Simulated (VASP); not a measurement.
# Nb3In (Cmmm) in VASP: notebook, part 2 of 2

VASP 6.6.1. The steps go on from the part before.

## 3. Single point, r2SCAN

File POSCAR:

```
Nb3In
1.0
    1.7376280000     -2.3251040000      0.0000000000
    1.7376280000      2.3251040000      0.0000000000
    0.0000000000      0.0000000000      9.4528650000
Nb In
3 1
Direct
    0.5000000000      0.5000000000      0.7433160000
    0.0000000000      0.0000000000      0.5000000000
    0.5000000000      0.5000000000      0.2566840000
    0.0000000000      0.0000000000      0.0000000000
```

File INCAR.step1:

```
PREC = Accurate
ENCUT = 520
ISMEAR = -1
SIGMA = 0.1
LREAL = False
LASPH = True
NELM = 60
NBANDS = 34
GGA = PE
ALGO = Normal
EDIFF = 1E-4
LWAVE = True
LCHARG = False
```

File INCAR.step2:

```
PREC = Accurate
ENCUT = 520
EDIFF = 1E-7
ISMEAR = -1
SIGMA = 0.1
LREAL = False
LASPH = True
NELM = 60
ALGO = Normal
ISIF = 2
LWAVE = False
LCHARG = False
METAGGA = R2SCAN
LMIXTAU = True
NBANDS = 34
ISTART = 1
```

File KPOINTS:

```
Automatic mesh
0
Gamma
  8 8 3
```

Potentials or basis: VASP PAW PBE potentials, release 64 (Nb_sv, In_d).

Started as:

```console
cat potpaw_PBE.64/Nb_sv/POTCAR potpaw_PBE.64/In_d/POTCAR > POTCAR
cp INCAR.step1 INCAR
mpirun -np 1 vasp_std > vasp.out
cp INCAR.step2 INCAR
mpirun -np 1 vasp_std > vasp.out
```

OUTCAR:

```text
PREC = Accurate
   ENCUT = 520
   EDIFF = 1E-7
   ISMEAR = -1
   LREAL = False
   LASPH = True
   NELM = 60
   ISIF = 2
   METAGGA = R2SCAN
   ISTART = 1

 ion  position               nearest neighbor table
   1  0.500  0.500  0.743-   2 2.88   2 2.88   4 2.98   4 2.98   4 3.36   4 3.36
   2  0.000  0.000  0.500-   1 2.88   3 2.88   1 2.88   3 2.88
   3  0.500  0.500  0.257-   2 2.88   2 2.88   4 2.98   4 2.98   4 3.36   4 3.36
   4  0.000  0.000  0.000-   1 2.98   3 2.98   1 2.98   3 2.98   1 3.36   3 3.36   1 3.36   3 3.36

  LATTYP: Found a base centered orthorhombic cell.
 ALAT       =     3.4752560000
 B/A-ratio  =     1.3380907766
 C/A-ratio  =     2.7200485374

  Lattice vectors:

 A1 = (   1.7376280000,  -2.3251040000,   0.0000000000)
 A2 = (   1.7376280000,   2.3251040000,   0.0000000000)
 A3 = (   0.0000000000,   0.0000000000,   9.4528650000)

Analysis of symmetry for initial positions (statically):
=====================================================================
 Subroutine PRICEL returns:
 Original cell was already a primitive cell.

 Routine SETGRP: Setting up the symmetry group for a
 base centered orthorhombic supercell.

 Subroutine GETGRP returns: Found  8 space group operations
 (whereof  8 operations were pure point group operations)
 out of a pool of  8 trial point group operations.

The static configuration has the point symmetry D_2h.

Analysis of symmetry for dynamics (positions and initial velocities):
=====================================================================
 Subroutine PRICEL returns:
 Original cell was already a primitive cell.

 Routine SETGRP: Setting up the symmetry group for a
 base centered orthorhombic supercell.

 Subroutine GETGRP returns: Found  8 space group operations
 (whereof  8 operations were pure point group operations)
 out of a pool of  8 trial point group operations.

The dynamic configuration has the point symmetry D_2h.

[... 119 lines left out ...]
   IALGO  =     38    algorithm
   IMIX   =      4    mixing-type and parameters
     AMIX     =   0.40;   BMIX     =  1.00
     AMIX_MAG =   1.60;   BMIX_MAG =  1.00
  volume/ion in A,a.u.               =      19.10       128.86
  Fermi-wavevector in a.u.,A,eV,Ry     =   1.440163  2.721514 28.219439  2.074070
  Thomas-Fermi vector in A             =   2.558938
   LORBIT       =      0    0 simple, 1 ext, 2 COOP (PROOUT), +10 PAW based schemes
   METAGGA = R2SCAN    functional components
   LHFCALC =     F    Hartree Fock is set to
   AEXX    =    0.0000 exact exchange contribution
   IVDW    =     0    specifies the selected vdW correction
   LEPSILON=     F    determine dielectric tensor
   LRPA    =     F    only Hartree local field effects (RPA)
 non-spin polarized calculation
  energy-cutoff  :      520.00
  volume of cell :       76.38
 maximum number of plane-waves:      2097
 NGX is ok and might be reduce to    24
   NGX = 11   NGY = 11   NGZ = 35

 number of electron      51.9999998 magnetization

 Free energy of the ion-electron system (eV)
  ---------------------------------------------------
  ext. energy  EPLUGINS =         0.00000000
  ---------------------------------------------------
  free energy    TOTEN  =       -97.16446076 eV

  energy without entropy =      -97.04364390  energy(sigma->0) =      -97.10405233

 E-fermi :  10.7367     XC(G=0): -13.1871

 val. band max:       10.7327269547   @ k =  -0.1250   0.1250   0.0000
 cond. band min:      10.7486119724   @ k =   0.5000   0.2500   0.0000
 fundamental gap:      0.0158850177
 Fermi energy:        10.7366980920

 k-point     1 :       0.0000    0.0000    0.0000
  band No.  band energies     occupation
      1     -45.7375      2.00000
      2     -45.7135      2.00000
      3     -45.3946      2.00000
      4     -21.4891      2.00000
      5     -21.1901      2.00000
      6     -20.7178      2.00000
[... 877 lines left out ...]
     33      14.5507      0.00000
     34      14.6316      0.00000

 [... further k-points ...]

------------------------ aborting loop because EDIFF is reached ----------------------------------------

  FORCE on cell =-STRESS in cart. coord.  units (eV):
  Direction    XX          YY          ZZ          XY          YZ          ZX
  --------------------------------------------------------------------------------------
  -------------------------------------------------------------------------------------
  Total       -0.5736249     -0.8361837     -0.9495703      0.0000000      0.0000000      0.0000000
  in kB      -12.0322252    -17.5395980    -19.9179686      0.0000000      0.0000000      0.0000000
  external PRESSURE =     -16.4965973 kB  Pullay stress =       0.0000000 kB

 VOLUME and BASIS-vectors are now :
 -----------------------------------------------------------------------------
  energy-cutoff  :      520.00
  volume of cell :       76.38
      direct lattice vectors                 reciprocal lattice vectors
     1.737628000 -2.325104000  0.000000000     0.287748586 -0.215044144  0.000000000
     1.737628000  2.325104000  0.000000000     0.287748586  0.215044144  0.000000000
     0.000000000  0.000000000  9.452865000     0.000000000  0.000000000  0.105788034

 POSITION                                       TOTAL-FORCE (eV/Angst)
 -----------------------------------------------------------------------------------
      1.73763      0.00000      7.02647         0.000000      0.000000     -0.125533
      0.00000      0.00000      4.72643        -0.000000      0.000000      0.000000
      1.73763      0.00000      2.42640        -0.000000      0.000000      0.125533
      0.00000      0.00000      0.00000        -0.000000      0.000000      0.000000
 -----------------------------------------------------------------------------------
    total drift:                               -0.000000     -0.000000     -0.000000

  FREE ENERGIE OF THE ION-ELECTRON SYSTEM (eV)
  ---------------------------------------------------
  free  energy   TOTEN  =       -97.1644607552 eV

  energy  without entropy=      -97.0436438999  energy(sigma->0) =      -97.10405233
```

It took 5.1 min on 1 thread of Intel Xeon Platinum 8488C (Sapphire Rapids), shared host; peak memory 0.26 GiB.

Results:

```
Free energy            : -97.1645 eV
Pressure               : -1.6 GPa
Largest force          : 0.126 eV/Å
Band gap on the k mesh : zero (bands 26 and 27 overlap by 1.37 eV)
```

Forces on the atoms (eV/Å):
```
Nb   0.000  0.000 -0.126
Nb   0.000  0.000  0.000
Nb   0.000  0.000  0.126
In   0.000  0.000  0.000
```

Levels at points of the mesh, in eV from the Fermi level:
| k point | band 24 | band 25 | band 26 | band 27 | band 28 | band 29 |
| --- | --- | --- | --- | --- | --- | --- |
| (0.00, 0.00, 0.00) | -1.33 | -0.27 | 0.57 | 0.71 | 1.05 | 2.15 |
| (0.50, 0.00, 0.00) | -1.40 | -1.07 | 0.37 | 0.81 | 2.32 | 2.78 |
| (0.50, 0.50, 0.00) | -0.50 | -0.39 | -0.01 | 0.96 | 1.23 | 2.55 |

Caveat: the PAW data sets were made with another functional, which shifts forces and pressure a little; spin-orbit coupling is left out, which moves the levels of the heavy elements.
